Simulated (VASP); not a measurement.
# CaF2 (Fluorite): exact exchange and RPA correlation, part 6 of 7

How do cheaper functionals compare with the RPA for CaF2 (Fluorite), and at what cost? The scan starts from a database cell, scaled to the smallest volume of the series. The cell is of the fluorite type, one of the forms listed for this formula. The start is a cell from a database of measured crystal structures.

VASP 6.6.1, plane waves and PAW; the level of theory is named at each step.

So far. Step 28 (Orbitals for comparison: HSE06, volume ratio 1.03): The run ends at a pressure of -0.52 GPa. Step 29 (Comparison: HSE06, volume ratio 1.03): Its energy is -8.8478 eV an atom, on a zero of its own.

### Step 30. Orbitals, volume ratio 1.06

This step: PBE; plane waves and PAW (Ca_sv_GW, F_GW) (VASP 6.6.1).

The same chain follows at a volume ratio of 1.06.

INCAR reads:

```
SYSTEM = CaF2
PREC = Accurate
ENCUT = 660
EDIFF = 1E-08
NELM = 100
ISMEAR = 0
SIGMA = 0.05
LREAL = .FALSE.
ALGO = Normal
GGA = PE
NBANDS = 18
LORBIT = 11
LWAVE = .TRUE.
LCHARG = .FALSE.
KPAR = 8
```

POSCAR reads:

```
CaF2
1.0
    0.0000000000      2.7845626180      2.7845626180
    2.7845626180      0.0000000000      2.7845626180
    2.7845626180      2.7845626180      0.0000000000
Ca F
1 2
Direct
    0.0000000000      0.0000000000      0.0000000000
    0.7500000000      0.7500000000      0.7500000000
    0.2500000000      0.2500000000      0.2500000000
```

KPOINTS reads:

```
Automatic mesh
0
Gamma
4 4 4
0 0 0
```

The projector-augmented-wave data sets are Ca_sv_GW and F_GW (PBE family, release 64).

Started as:

```console
> mpirun -np 8 vasp_std
```

The log of the run:

```text
[... set-up lines as in an earlier step ...]
 entering main loop
       N       E                     dE             d eps       ncg     rms          rms(c)
DAV:   1     0.345936001958E+03    0.34594E+03   -0.13365E+04   288   0.156E+03
DAV:   2     0.859394978776E+01   -0.33734E+03   -0.32598E+03   408   0.522E+02
DAV:   3    -0.248682741872E+02   -0.33462E+02   -0.31114E+02   424   0.178E+02
DAV:   4    -0.256549248108E+02   -0.78665E+00   -0.78527E+00   470   0.299E+01
[...]
DAV:  14    -0.222967361487E+02   -0.72356E-07   -0.55494E-07   326   0.684E-03    0.149E-03
DAV:  15    -0.222967361793E+02   -0.30625E-07   -0.24574E-08   356   0.166E-03    0.480E-04
DAV:  16    -0.222967361770E+02    0.22874E-08   -0.18582E-09   238   0.556E-04
   1 F= -.22296736E+02 E0= -.22296736E+02  d E =-.516111E-17
 writing wavefunctions
```

Elapsed: 4.6 s, on 8 MPI ranks of Intel Xeon 6975P-C (Granite Rapids), shared host; peak memory 1.6 GiB; 31 s of CPU time.

OUTCAR, selected parts (step 30):

```text
  Total       -0.7052029     -0.7052029     -0.7052029     -0.0000000     -0.0000000     -0.0000000
  in kB      -26.1651783    -26.1651783    -26.1651783     -0.0000000     -0.0000000     -0.0000000
  external PRESSURE =     -26.1651783 kB  Pullay stress =       0.0000000 kB

 POSITION                                       TOTAL-FORCE (eV/Angst)
 -----------------------------------------------------------------------------------
      0.00000      0.00000      0.00000        -0.000000     -0.000000     -0.000000
      4.17684      4.17684      4.17684         0.000000      0.000000      0.000000
      1.39228      1.39228      1.39228        -0.000000     -0.000000     -0.000000
 -----------------------------------------------------------------------------------
    total drift:                                0.000000      0.000000      0.000000

  FREE ENERGIE OF THE ION-ELECTRON SYSTEM (eV)
  ---------------------------------------------------
  free  energy   TOTEN  =       -22.2967361770 eV

  energy  without entropy=      -22.2967361770  energy(sigma->0) =      -22.29673618

[... 1 part as in an earlier step ...]

[... 2 further parts left out ...]
[key lines of the parts left out:]
E-fermi :   0.8741
```

The run ends at a pressure of -2.62 GPa.

### Step 31. Exact exchange, volume ratio 1.06

This step: Hartree-Fock energy on PBE orbitals; plane waves and PAW (Ca_sv_GW, F_GW) (VASP 6.6.1).

Exact exchange at this point.

INCAR reads:

```
SYSTEM = CaF2
PREC = Accurate
ENCUT = 660
ISMEAR = 0
SIGMA = 0.05
LREAL = .FALSE.
GGA = PE
NBANDS = 18
ALGO = Eigenval
NELM = 1
LHFCALC = .TRUE.
AEXX = 1
ALDAC = 0
AGGAC = 0
PRECFOCK = Normal
LWAVE = .FALSE.
LCHARG = .FALSE.
```

POSCAR is that of step 30.

KPOINTS is that of step 30.

The WAVECAR or CHGCAR of an earlier step is read.

Started as:

```console
> mpirun -np 8 vasp_std
```

The log of the run:

```text
[... set-up lines as in an earlier step ...]
 entering main loop
       N       E                     dE             d eps       ncg     rms          rms(c)
EIG:   1    -0.419337908268E+02   -0.41934E+02    0.00000E+00     0   0.000E+00
   1 F= -.41933791E+02 E0= -.41933791E+02  d E =-.223750E-42
```

Elapsed: 26 s, on 8 MPI ranks; peak memory 1.1 GiB; 3.3 min of CPU time.

From OUTCAR (step 31):

```text
 POSITION                                       TOTAL-FORCE (eV/Angst)
 -----------------------------------------------------------------------------------
      0.00000      0.00000      0.00000         0.000000      0.000000      0.000000
      4.17684      4.17684      4.17684        -0.000000     -0.000000     -0.000000
      1.39228      1.39228      1.39228        -0.000000      0.000000      0.000000
 -----------------------------------------------------------------------------------
    total drift:                               -0.000000     -0.000001     -0.000000

  FREE ENERGIE OF THE ION-ELECTRON SYSTEM (eV)
  ---------------------------------------------------
  free  energy   TOTEN  =       -41.9337908268 eV

  energy  without entropy=      -41.9337908268  energy(sigma->0) =      -41.93379083

[... 2 parts as in an earlier step ...]

[... 1 further part left out ...]
[key lines of the parts left out:]
E-fermi :   1.0646
```

The Hartree-Fock energy on these orbitals is -13.9779 eV an atom.

### Step 32. Empty bands, volume ratio 1.06

This step: PBE; plane waves and PAW (Ca_sv_GW, F_GW) (VASP 6.6.1).

The empty bands are made again, for the run that follows.

INCAR reads:

```
SYSTEM = CaF2
PREC = Accurate
ENCUT = 660
ISMEAR = 0
SIGMA = 0.05
LREAL = .FALSE.
GGA = PE
NBANDS = 1680
ALGO = Exact
NELM = 1
LWAVE = .TRUE.
LCHARG = .FALSE.
LOPTICS = .TRUE.
NEDOS = 1000
CSHIFT = 0.1
```

POSCAR is that of step 31.

KPOINTS is that of step 31.

Started as:

```console
> mpirun -np 8 vasp_std
```

The log of the run:

```text
[banner, memory and clock lines left out]
running    8 mpi-ranks, on    1 nodes
[...]
[... a notice as in an earlier step ...]

 LDA part: xc-table for (Slater+PW92), standard interpolation
 found WAVECAR, reading the header
  number of bands has changed, file:    18 present:  1680
  trying to continue reading WAVECAR, but it might fail
 POSCAR, INCAR and KPOINTS ok, starting setup
[...]
reading WAVECAR
 random initialization beyond band           18
 the WAVECAR file was read successfully
 initial charge from wavefunction
 entering main loop
       N       E                     dE             d eps       ncg     rms          rms(c)
DIA:   1    -0.222967361745E+02   -0.22297E+02    0.00000E+00     0   0.000E+00
   1 F= -.22296736E+02 E0= -.22296736E+02  d E =-.512168E-16
 writing wavefunctions
 optical routines
 imaginary and real dielectric function
 recalculating local potential from charge density
 direction            1
 direction            2
 direction            3
```

Elapsed: 15 s, on 8 MPI ranks; peak memory 2 GiB; 2 min of CPU time.

OUTCAR, selected parts (step 32):

```text
  Total       -0.7051280     -0.7051280     -0.7051280      0.0000000      0.0000000     -0.0000000
  in kB      -26.1623995    -26.1623995    -26.1623995      0.0000000      0.0000000     -0.0000000
  external PRESSURE =     -26.1623995 kB  Pullay stress =       0.0000000 kB

 POSITION                                       TOTAL-FORCE (eV/Angst)
 -----------------------------------------------------------------------------------
      0.00000      0.00000      0.00000         0.000000      0.000000      0.000000
      4.17684      4.17684      4.17684         0.000000     -0.000000     -0.000000
      1.39228      1.39228      1.39228        -0.000000      0.000000      0.000000
 -----------------------------------------------------------------------------------
    total drift:                                0.000000      0.000000      0.000000

  FREE ENERGIE OF THE ION-ELECTRON SYSTEM (eV)
  ---------------------------------------------------
  free  energy   TOTEN  =       -22.2967361745 eV

  energy  without entropy=      -22.2967361745  energy(sigma->0) =      -22.29673617

[... 1 part as in an earlier step ...]

[... 2 further parts left out ...]
[key lines of the parts left out:]
E-fermi :   0.8640
```

WAVECAR now holds 1680 bands for 24 electrons.

### Step 33. RPA correlation, volume ratio 1.06

This step: RPA correlation on PBE orbitals; plane waves and PAW (Ca_sv_GW, F_GW) (VASP 6.6.1).

RPA correlation at this point.

INCAR reads:

```
SYSTEM = CaF2
PREC = Accurate
ENCUT = 660
ISMEAR = 0
SIGMA = 0.05
LREAL = .FALSE.
GGA = PE
NBANDS = 1680
ALGO = ACFDT
ENCUTGW = 200
NOMEGA = 12
PRECFOCK = Fast
LWAVE = .FALSE.
LCHARG = .FALSE.
```

POSCAR is that of step 32.

KPOINTS is that of step 32.

Started as:

```console
> mpirun -np 8 vasp_std
```

The log of the run:

```text
[banner, memory and clock lines left out]
running    8 mpi-ranks, on    1 nodes
[...]
[... a notice as in an earlier step ...]

 LDA part: xc-table for (Slater+PW92), standard interpolation
 found WAVECAR, reading the header
 POSCAR, INCAR and KPOINTS ok, starting setup
[...]
reading WAVECAR
 the WAVECAR file was read successfully
 initial charge from wavefunction
 available memory per node:     34.59 GB, setting MAXMEM to     35423

 The Fermi energy was updated, please check that it is located mid-gap
 values below the HOMO (VB) or above the LUMO (CB) will cause erroneous energies
 E-fermi :   4.0612

 the WAVEDER file was read successfully
 set NWRITE>2 for more details about minimax calculation
 number of imaginary grid points requested:      12
 number of distinct grids requested:  1
 quadrature errors minimized for energies in [ 0.695E+01, 0.691E+03 ]
 bosonic grid (T=0, re) determined with error: 0.1275E-08
 bosonic grid (re): 0.1275E-08
[...]
NQ=   2    0.2500    0.0000    0.0000,
|.........|.........|.........|.........
 performed      30580000 updates of chi_q(r,r)
 total number of BLAS operations      20013.42 Gflops
NQ=   3    0.5000    0.0000    0.0000,
|.........|.........|.........|.........
 performed      45870000 updates of chi_q(r,r)
 total number of BLAS operations      29063.44 Gflops
NQ=   4    0.2500    0.2500    0.0000,
|.........|.........|.........|.........
 performed      61160000 updates of chi_q(r,r)
 total number of BLAS operations      39350.89 Gflops
NQ=   5    0.5000    0.2500    0.0000,
|.........|.........|.........|.........
 performed      76450000 updates of chi_q(r,r)
 total number of BLAS operations      48872.71 Gflops
NQ=   6   -0.2500    0.2500    0.0000,
|.........|.........|.........|.........
 performed      91740000 updates of chi_q(r,r)
 total number of BLAS operations      57989.39 Gflops
NQ=   7    0.5000    0.5000    0.0000,
|.........|.........|.........|.........
 performed     107030000 updates of chi_q(r,r)
 total number of BLAS operations      67995.00 Gflops
NQ=   8   -0.2500    0.5000    0.2500,
|.........|.........|.........|.........
 performed     122320000 updates of chi_q(r,r)
 total number of BLAS operations      76520.49 Gflops
 entering main loop
```

The job ended after 5.2 min (8 MPI ranks; peak memory 4.6 GiB).

From OUTCAR (step 33):

```text
      cutoff energy     smooth cutoff   RPA   correlation   Hartree contr. to MP2
---------------------------------------------------------------------------------
            200.000           160.000      -26.1672181955      -38.9331600626
            190.476           152.381      -25.6350524285      -38.1935812066
            181.406           145.125      -25.0867804208      -37.4210318922
            172.768           138.214      -24.5292424710      -36.6243976641
            164.541           131.632      -23.9512056528      -35.7875519774
            156.705           125.364      -23.3667100460      -34.9309951115
            149.243           119.394      -22.7709861535      -34.0471980871
            142.136           113.709      -22.1593041416      -33.1295938606
  linear regression

[... 2 parts as in an earlier step ...]

[... 2 further parts left out ...]
[key lines of the parts left out:]
E-fermi :   4.0612
```

Extrapolated by the program to an infinite response cutoff, the correlation energy is -10.684 eV an atom, +5 meV against the point before. With exact exchange the total is -24.6616 eV an atom.

### Step 34. Comparison: r2SCAN, volume ratio 1.06

This step: r2SCAN; plane waves and PAW (Ca_sv_GW, F_GW) (VASP 6.6.1).

The comparison at this point.

INCAR reads:

```
SYSTEM = CaF2
PREC = Accurate
ENCUT = 660
EDIFF = 1E-06
NELM = 100
ISMEAR = 0
SIGMA = 0.05
LREAL = .FALSE.
ALGO = Normal
METAGGA = R2SCAN
LASPH = .TRUE.
NBANDS = 18
LWAVE = .FALSE.
LCHARG = .FALSE.
KPAR = 8
```

POSCAR is that of step 33.

KPOINTS is that of step 33.

Started as:

```console
> mpirun -np 8 vasp_std
```

The log of the run:

```text
[... set-up lines as in an earlier step ...]
 entering main loop
       N       E                     dE             d eps       ncg     rms          rms(c)
DAV:   1     0.334739133040E+03    0.33474E+03   -0.13605E+04   288   0.159E+03
DAV:   2    -0.109950796318E+02   -0.34573E+03   -0.33526E+03   428   0.548E+02
DAV:   3    -0.431081431240E+02   -0.32113E+02   -0.29813E+02   400   0.177E+02
DAV:   4    -0.441878554485E+02   -0.10797E+01   -0.10768E+01   464   0.368E+01
[...]
DAV:  14    -0.308869922239E+02    0.15278E-03   -0.31111E-04   388   0.144E-01    0.129E-01
DAV:  15    -0.308869347050E+02    0.57519E-04   -0.32531E-04   442   0.155E-01    0.297E-02
DAV:  16    -0.308869343526E+02    0.35242E-06   -0.67894E-06   328   0.297E-02
   1 F= -.30886934E+02 E0= -.30886934E+02  d E =-.167614E-10
```

Wall time 11 s (8 MPI ranks); peak memory 1.7 GiB; 82 s of CPU time.

OUTCAR, selected parts (step 34):

```text
  Total       -1.5432165     -1.5432165     -1.5432165     -0.0000000      0.0000000     -0.0000000
  in kB      -57.2580417    -57.2580417    -57.2580417     -0.0000000      0.0000000     -0.0000000
  external PRESSURE =     -57.2580417 kB  Pullay stress =       0.0000000 kB

 POSITION                                       TOTAL-FORCE (eV/Angst)
 -----------------------------------------------------------------------------------
      0.00000      0.00000      0.00000        -0.000000     -0.000000      0.000000
      4.17684      4.17684      4.17684         0.000000     -0.000000      0.000000
      1.39228      1.39228      1.39228        -0.000000      0.000000     -0.000000
 -----------------------------------------------------------------------------------
    total drift:                                0.000000      0.000000      0.000000

  FREE ENERGIE OF THE ION-ELECTRON SYSTEM (eV)
  ---------------------------------------------------
  free  energy   TOTEN  =       -30.8869343526 eV

  energy  without entropy=      -30.8869343525  energy(sigma->0) =      -30.88693435

[... 2 parts as in an earlier step ...]

[... 1 further part left out ...]
[key lines of the parts left out:]
E-fermi :   0.2259
```

Its energy is -10.2956 eV an atom, on a zero of its own.

### Step 35. Orbitals for comparison: HSE06, volume ratio 1.06

This step: PBE; plane waves and PAW (Ca_sv_GW, F_GW) (VASP 6.6.1).

Starting orbitals, as before.

INCAR reads:

```
SYSTEM = CaF2
PREC = Accurate
ENCUT = 660
EDIFF = 1E-05
NELM = 100
ISMEAR = 0
SIGMA = 0.05
LREAL = .FALSE.
ALGO = Normal
GGA = PE
NBANDS = 18
LORBIT = 11
LWAVE = .TRUE.
LCHARG = .FALSE.
KPAR = 8
```

POSCAR is that of step 34.

KPOINTS is that of step 34.

Started as:

```console
> mpirun -np 8 vasp_std
```

The log of the run:

```text
[... set-up lines as in an earlier step ...]
 entering main loop
       N       E                     dE             d eps       ncg     rms          rms(c)
[... 11 cycles as in an earlier step ...]
DAV:  12    -0.222967341342E+02   -0.51907E-05   -0.19253E-05   308   0.434E-02
   1 F= -.22296734E+02 E0= -.22296734E+02  d E =-.727721E-17
 writing wavefunctions
```

Wall time 3.4 s (8 MPI ranks); peak memory 1.6 GiB.

[end of part 6 of 7]

[Lines on the potential files, build, host, timing and source positions are cut from VASP's logs without a mark.]

[Logs are printed without paths, hosts, clocks, repeated set-up lines and the standing remarks that a program may print on its own settings, such as how far it seeks lower states.]

[Hosts, paths, dates, database ids (printed as entryN), source tags and the programs' standing remarks are cut or masked in the printed files.]

[Pressures printed for these runs are not shown converged in the cutoff: they can be off by several GPa and have the wrong sign.]
